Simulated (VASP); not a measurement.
# AlIr in VASP: a series of runs

Runs on AlIr. Level: PBEsol. Tasks: single point.

Everything below comes from runs of VASP 6.6.1. Logs are shortened: lines on timing, memory, paths and dates and some standing lists are left out, and cuts for length are marked.

## 1. The cell of the first run

The cell holds layers a few Å apart, 4 atoms: a = 2.995 Å, b = 2.995 Å, c = 6.489 Å, α = 90.00°, β = 90.00°, γ = 90.00°.

## 2. Single point, PBEsol

The input, INCAR:

```
PREC = Accurate
ENCUT = 400
EDIFF = 1E-6
ISMEAR = -1
SIGMA = 0.15
LREAL = F
LASPH = T
NELM = 120
ALGO = Normal
ISIF = 2
LWAVE = F
LCHARG = F
GGA = PS
NBANDS = 20
GGA_COMPAT = F
NELMDL = -8
```

The input, KPOINTS:

```
regular mesh
0
Gamma
  6 6 3
```

The input, POSCAR:

```
AlIr
1.0
    2.9945500000      0.0000000000      0.0000000000
    0.0000000000      2.9945500000      0.0000000000
    0.0000000000      0.0000000000      6.4891000000
Al Ir
2 2
Direct
    0.0000000000      0.0000000000      0.0000000000
    0.0000000000      0.0000000000      0.4614738562
    0.5000000000      0.5000000000      0.2307369281
    0.5000000000      0.5000000000      0.6922107842
```

Potentials or basis: VASP PAW PBE potentials, release 64 (Al, Ir).

Started as:

```sh
cat potpaw_PBE.64/Al/POTCAR potpaw_PBE.64/Ir/POTCAR > POTCAR
mpirun -np 1 vasp_std > vasp.out
```

OUTCAR:

```text
PREC = Accurate
   ENCUT = 400
   EDIFF = 1E-6
   ISMEAR = -1
   LREAL = F
   LASPH = T
   NELM = 120
   ISIF = 2
   GGA = PS
   NELMDL = -8

 ion  position               nearest neighbor table
   1  0.000  0.000  0.000-   3 2.59   3 2.59   3 2.59   3 2.59   4 2.91   4 2.91   4 2.91   4 2.91
                             2 2.99
   2  0.000  0.000  0.461-   4 2.59   4 2.59   4 2.59   4 2.59   3 2.59   3 2.59   3 2.59   3 2.59
                             1 2.99
   3  0.500  0.500  0.231-   1 2.59   2 2.59   1 2.59   2 2.59   1 2.59   2 2.59   1 2.59   2 2.59
                             4 2.99
   4  0.500  0.500  0.692-   2 2.59   2 2.59   2 2.59   2 2.59   1 2.91   1 2.91   1 2.91   1 2.91
                             3 2.99

  LATTYP: Found a simple tetragonal cell.
 ALAT       =     2.9945500000
 C/A-ratio  =     2.1669699955

  Lattice vectors:

 A1 = (   2.9945500000,   0.0000000000,   0.0000000000)
 A2 = (   0.0000000000,   2.9945500000,   0.0000000000)
 A3 = (   0.0000000000,   0.0000000000,   6.4891000000)

Analysis of symmetry for initial positions (statically):
=====================================================================
 Subroutine PRICEL returns:
 Original cell was already a primitive cell.

 Routine SETGRP: Setting up the symmetry group for a
 simple tetragonal supercell.

 Subroutine GETGRP returns: Found  8 space group operations
 (whereof  8 operations were pure point group operations)
 out of a pool of 16 trial point group operations.

The static configuration has the point symmetry C_4v.

Analysis of symmetry for dynamics (positions and initial velocities):
=====================================================================
 Subroutine PRICEL returns:
 Original cell was already a primitive cell.

 Routine SETGRP: Setting up the symmetry group for a
 simple tetragonal supercell.

 Subroutine GETGRP returns: Found  8 space group operations
 (whereof  8 operations were pure point group operations)
 out of a pool of 16 trial point group operations.

The dynamic configuration has the point symmetry C_4v.

 Subroutine INISYM returns: Found  8 space group operations
 (whereof  8 operations are pure point group operations),
 and found     1 'primitive' translations

[... 89 lines left out ...]
   LSORBIT =      F    spin-orbit coupling
   LASPH  =      T    aspherical Exc in radial PAW
   ENCUT  =  400.0 eV  29.40 Ry    5.42 a.u.   4.88  4.88 10.58*2*pi/ulx,y,z
   NELM   =    120;   NELMIN=  2; NELMDL= -8     # of ELM steps
   EDIFF  = 0.1E-05   stopping-criterion for ELM
   LREAL  =      F    real-space projection
   EDIFFG = 0.1E-04   stopping-criterion for IOM
   NSW    =      0    number of steps for IOM
   IBRION =     -1    ionic relax: 0-MD 1-quasi-New 2-CG
   NFREE  =      0    steps in history (QN), initial steepest desc. (CG)
   ISIF   =      2    stress and relaxation
   ISYM   =      2    0-nonsym 1-usesym 2-fastsym
   POTIM  = 0.5000    time-step for ionic-motion
   TEBEG  =    0.0;   TEEND  =   0.0 temperature during run
   PSTRESS=    0.0 pullay stress
   NELECT =      24.0000    total number of electrons
   NUPDOWN=      -1.0000    fix difference up-down
   EMIN   =  10.00;   EMAX   =-10.00  energy-range for DOS
   EFERMI =   0.00;   METHOD = LEGACY
   ISMEAR =    -1;   SIGMA  =   0.15  broadening in eV -4-tet -1-fermi 0-gaus
   EFERMI_NEDOS =   21; number of points for ismear=-14 and -15
   IALGO  =     38    algorithm
   IMIX   =      4    mixing-type and parameters
     AMIX     =   0.40;   BMIX     =  1.00
     AMIX_MAG =   1.60;   BMIX_MAG =  1.00
  volume/ion in A,a.u.               =      14.55        98.17
  Fermi-wavevector in a.u.,A,eV,Ry     =   1.218604  2.302828 20.204604  1.484996
  Thomas-Fermi vector in A             =   2.353885
   LORBIT       =      0    0 simple, 1 ext, 2 COOP (PROOUT), +10 PAW based schemes
   GGA     = PS    functional components
   LHFCALC =     F    Hartree Fock is set to
   AEXX    =    0.0000 exact exchange contribution
   IVDW    =     0    specifies the selected vdW correction
   LEPSILON=     F    determine dielectric tensor
   LRPA    =     F    only Hartree local field effects (RPA)
 non-spin polarized calculation
  energy-cutoff  :      400.00
  volume of cell :       58.19
 maximum number of plane-waves:      1084
 NGX is ok and might be reduce to    20
   NGX =  9   NGY =  9   NGZ = 21

 number of electron      24.0000004 magnetization

 Free energy of the ion-electron system (eV)
  ---------------------------------------------------
  ext. energy  EPLUGINS =         0.00000000
  ---------------------------------------------------
  free energy    TOTEN  =       -30.96434713 eV

  energy without entropy =      -30.86894460  energy(sigma->0) =      -30.91664587

 E-fermi :   9.1862     XC(G=0): -12.3032

 val. band max:        9.1443434363   @ k =   0.5000   0.5000   0.0000
 cond. band min:       9.1967694515   @ k =   0.3333   0.1667   0.0000
 fundamental gap:      0.0524260152
 Fermi energy:         9.1862354161

 k-point     1 :       0.0000    0.0000    0.0000
  band No.  band energies     occupation
      1      -2.1418      2.00000
      2       1.2907      2.00000
      3       2.2246      2.00000
      4       3.9072      2.00000
      5       4.3437      2.00000
      6       5.0497      2.00000
[... 449 lines left out ...]
     19      16.6788      0.00000
     20      16.9114      0.00000

------------------------ aborting loop because EDIFF is reached ----------------------------------------

  FORCE on cell =-STRESS in cart. coord.  units (eV):
  Direction    XX          YY          ZZ          XY          YZ          ZX
  --------------------------------------------------------------------------------------
  -------------------------------------------------------------------------------------
  Total       -4.3805141     -4.3805141     -3.9807398      0.0000000      0.0000000      0.0000000
  in kB     -120.6113162   -120.6113162   -109.6040933      0.0000000      0.0000000      0.0000000
  external PRESSURE =    -116.9422419 kB  Pullay stress =       0.0000000 kB

 VOLUME and BASIS-vectors are now :
 -----------------------------------------------------------------------------
  energy-cutoff  :      400.00
  volume of cell :       58.19
      direct lattice vectors                 reciprocal lattice vectors
     2.994550000  0.000000000  0.000000000     0.333939991  0.000000000  0.000000000
     0.000000000  2.994550000  0.000000000     0.000000000  0.333939991  0.000000000
     0.000000000  0.000000000  6.489100000     0.000000000  0.000000000  0.154104575

 POSITION                                       TOTAL-FORCE (eV/Angst)
 -----------------------------------------------------------------------------------
      0.00000      0.00000      0.00000         0.000000      0.000000     -1.858611
      0.00000      0.00000      2.99455         0.000000      0.000000      1.115342
      1.49727      1.49727      1.49728        -0.000000      0.000000     -0.661313
      1.49727      1.49727      4.49182         0.000000      0.000000      1.404582
 -----------------------------------------------------------------------------------
    total drift:                               -0.000000      0.000000      0.001061

  FREE ENERGIE OF THE ION-ELECTRON SYSTEM (eV)
  ---------------------------------------------------
  free  energy   TOTEN  =       -30.9643471340 eV

  energy  without entropy=      -30.8689445974  energy(sigma->0) =      -30.91664587
```

Run time: 15 s. Hardware: 1 thread of Intel Xeon Platinum 8259CL at 2.50GHz (Skylake/Cascade Lake), shared host; peak memory 0.15 GiB.

Results:

```
Free energy            : -30.9643 eV
Largest force          : 1.859 eV/Å
Band gap on the k mesh : zero (bands 12 and 13 overlap by 1.23 eV)
```

Forces in eV/Å, atoms in the order of the input:
```
Al   0.000  0.000 -1.859
Al   0.000  0.000  1.115
Ir   0.000  0.000 -0.661
Ir   0.000  0.000  1.405
```

Levels at points of the mesh, in eV from the Fermi level:
| k point | band 10 | band 11 | band 12 | band 13 | band 14 | band 15 |
| --- | --- | --- | --- | --- | --- | --- |
| (0.00, 0.00, 0.00) | -1.21 | -1.21 | -0.47 | -0.40 | 3.50 | 5.21 |
| (0.50, 0.00, 0.00) | -2.38 | -2.05 | -0.91 | -0.19 | 0.84 | 2.28 |
| (0.50, 0.50, 0.00) | -0.04 | 0.05 | 0.83 | 1.17 | 2.38 | 2.59 |

Caveat: the PAW data sets were made with another functional, which shifts forces and pressure a little; spin-orbit coupling is left out, which moves the levels of the heavy elements.

## 3. Single point, PBEsol

This run uses another cell than the first one, of 15.67 Å³/atom.

The input, INCAR:

```
  PREC = Accurate
  ENCUT = 400
  EDIFF = 1E-6
  ISMEAR = -1
  SIGMA = 0.15
  LREAL = F
  LASPH = T
  NELM = 120
  ALGO = Normal
  ISIF = 2
  LWAVE = F
  LCHARG = F
  GGA = PS
  NBANDS = 20
  GGA_COMPAT = F
  NELMDL = -8
```

KPOINTS is that of step 2.

The input, POSCAR:

```
AlIr
1.0
    2.9945500000      0.0000000000      0.0000000000
    0.0000000000      2.9945500000      0.0000000000
    0.0000000000      0.0000000000      6.9891000000
Al Ir
2 2
Direct
    0.0000000000      0.0000000000      0.0000000000
    0.0000000000      0.0000000000      0.4284600306
    0.5000000000      0.5000000000      0.2142300153
    0.5000000000      0.5000000000      0.6426900459
```

Potentials or basis: VASP PAW PBE potentials, release 64 (Al, Ir).

Started as:

```sh
cat potpaw_PBE.64/Al/POTCAR potpaw_PBE.64/Ir/POTCAR > POTCAR
mpirun -np 1 vasp_std > vasp.out
```

It took 17 s on 1 thread of Intel Xeon Platinum 8259CL at 2.50GHz (Skylake/Cascade Lake), shared host; peak memory 0.15 GiB.

It converged, with:

* Free energy: -29.9628 eV
* Largest force: 1.771 eV/Å
* Band gap on the k mesh: zero (bands 12 and 13 overlap by 1.70 eV)

Forces on the atoms (eV/Å):
```
Al   0.000  0.000 -1.771
Al   0.000  0.000  1.638
Ir   0.000  0.000 -0.872
Ir   0.000  0.000  1.004
```

Levels at points of the mesh, in eV from the Fermi level:
| k point | band 9 | band 10 | band 11 | band 12 | band 13 | band 14 | band 15 | band 16 |
| --- | --- | --- | --- | --- | --- | --- | --- | --- |
| (0.00, 0.00, 0.00) | -1.26 | -1.01 | -0.75 | -0.75 | 0.17 | 3.31 | 5.74 | 5.74 |
| (0.50, 0.00, 0.00) | -2.07 | -1.74 | -1.41 | -0.45 | -0.20 | 0.94 | 2.58 | 2.67 |
| (0.50, 0.50, 0.00) | -1.32 | -0.05 | 0.17 | 1.29 | 1.37 | 2.73 | 3.06 | 3.06 |

Caveat: the PAW data sets were made with another functional, which shifts forces and pressure a little; spin-orbit coupling is left out, which moves the levels of the heavy elements.

## 4. Single point, PBEsol

This run uses another cell than the first one, of 17.91 Å³/atom.

The input, INCAR:

```
SYSTEM = AlIr
  PREC = Accurate
  ENCUT = 400
  EDIFF = 1E-6
  ISMEAR = -1
  SIGMA = 0.15
  LREAL = .FALSE.
  LASPH = .TRUE.
  NELM = 120
  ALGO = Normal
  ISIF = 2
  LWAVE = .FALSE.
  LCHARG = .TRUE.
  GGA = PS
  LELF = .TRUE.
  LVHAR = .TRUE.
  NBANDS = 20
  GGA_COMPAT = .FALSE.
  NELMDL = -8
```

The input, KPOINTS:

```
regular mesh
0
G
  6 6 3
  0 0 0
```

The input, POSCAR:

```
AlIr
1.0
    2.9945500000      0.0000000000      0.0000000000
    0.0000000000      2.9945500000      0.0000000000
    0.0000000000      0.0000000000      7.9891000000
Al Ir
2 2
Direct
    0.0000000000      0.0000000000      0.0000000000
    0.0000000000      0.0000000000      0.3748294551
    0.5000000000      0.5000000000      0.1874147276
    0.5000000000      0.5000000000      0.5622441827
```

Started as:

```sh
cat potpaw_PBE.64/Al/POTCAR potpaw_PBE.64/Ir/POTCAR > POTCAR
mpirun -np 1 vasp_std > vasp.out
```

Run time: 22 s. Hardware: 1 thread of Intel Xeon Platinum 8259CL at 2.50GHz (Skylake/Cascade Lake), shared host; peak memory 0.16 GiB.

The run converged. Its results:

```
Free energy            : -28.5925 eV
Largest force          : 2.017 eV/Å
Band gap on the k mesh : zero (bands 12 and 13 overlap by 1.89 eV)
```

Forces on the atoms (eV/Å):
```
Al   0.000  0.000 -0.429
Al   0.000  0.000  2.017
Ir   0.000  0.000 -1.204
Ir   0.000  0.000 -0.384
```

Levels at points of the mesh, in eV from the Fermi level:
```csv
k point,band 8,band 9,band 10,band 11,band 12,band 13,band 14,band 15,band 16,band 17
"(0.00, 0.00, 0.00)",-2.56,-1.42,-1.39,-0.58,-0.58,0.35,2.31,3.39,5.90,5.90
"(0.50, 0.00, 0.00)",-2.40,-2.14,-1.20,-0.92,-0.27,-0.03,0.76,0.80,2.74,6.86
"(0.50, 0.50, 0.00)",-0.77,-0.77,-0.37,0.05,1.28,1.57,2.78,3.33,3.41,3.41
```

Caveat: the PAW data sets were made with another functional, which shifts forces and pressure a little; spin-orbit coupling is left out, which moves the levels of the heavy elements.

## 5. Single point, PBEsol

This run uses another cell than the first one, of 22.39 Å³/atom.

Edit INCAR of step 4 so:

```diff
@@ -12,6 +12,4 @@
   LWAVE = .FALSE.
-  LCHARG = .TRUE.
+  LCHARG = .FALSE.
   GGA = PS
-  LELF = .TRUE.
-  LVHAR = .TRUE.
   NBANDS = 20
```

The input, KPOINTS:

```
Automatic mesh
0
G
  6 6 3
  0 0 0
```

The input, POSCAR:

```
AlIr
1.0
    2.9945500000      0.0000000000      0.0000000000
    0.0000000000      2.9945500000      0.0000000000
    0.0000000000      0.0000000000      9.9891000000
Al Ir
2 2
Direct
    0.0000000000      0.0000000000      0.0000000000
    0.0000000000      0.0000000000      0.2997817621
    0.5000000000      0.5000000000      0.1498908811
    0.5000000000      0.5000000000      0.4496726432
```

Started as:

```sh
cat potpaw_PBE.64/Al/POTCAR potpaw_PBE.64/Ir/POTCAR > POTCAR
mpirun -np 1 vasp_std > vasp.out
```

Wall time 28 s (1 thread of Intel Xeon Platinum 8259CL at 2.50GHz (Skylake/Cascade Lake), shared host); peak memory 0.18 GiB.

It converged, with:

```
Free energy            : -27.8843 eV
Largest force          : 2.125 eV/Å
Band gap on the k mesh : zero (bands 12 and 13 overlap by 1.56 eV)
```

Forces on the atoms (eV/Å):
```
Al   0.000  0.000  0.308
Al   0.000  0.000  2.125
Ir   0.000  0.000 -1.174
Ir   0.000  0.000 -1.259
```

Levels at points of the mesh, in eV from the Fermi level:
| k point | band 10 | band 11 | band 12 | band 13 | band 14 | band 15 |
| --- | --- | --- | --- | --- | --- | --- |
| (0.00, 0.00, 0.00) | -0.79 | -0.54 | -0.54 | 0.23 | 0.40 | 2.87 |
| (0.50, 0.00, 0.00) | -1.15 | -0.31 | -0.23 | -0.04 | 0.30 | 0.91 |
| (0.50, 0.50, 0.00) | -0.49 | 0.03 | 1.29 | 1.63 | 2.76 | 3.22 |

Caveat: the PAW data sets were made with another functional, which shifts forces and pressure a little; spin-orbit coupling is left out, which moves the levels of the heavy elements.

## 6. The runs side by side

| cell | gap on the mesh (eV) | largest force (eV/Å) |
| --- | --- | --- |
| a = 2.995, b = 2.995, c = 6.489 Å, 4 atoms | none | 1.86 |
| a = 2.995, b = 2.995, c = 6.989 Å, 4 atoms | none | 1.77 |
| a = 2.995, b = 2.995, c = 7.989 Å, 4 atoms | none | 2.02 |
| a = 2.995, b = 2.995, c = 9.989 Å, 4 atoms | none | 2.12 |

Alike in all rows: task single point; level PBEsol; potentials or basis VASP PAW PBE potentials, release 64 (Al, Ir); no spin polarisation; k mesh 6 × 6 × 3; cutoff (eV) 400; smearing fermi-dirac 0.15 eV.

Caveats: the PAW data sets were made with another functional, which shifts forces and pressure a little; spin-orbit coupling is left out, which moves the levels of the heavy elements.

Total energies depend on the potentials used, so only differences within one code and one set of settings carry meaning.
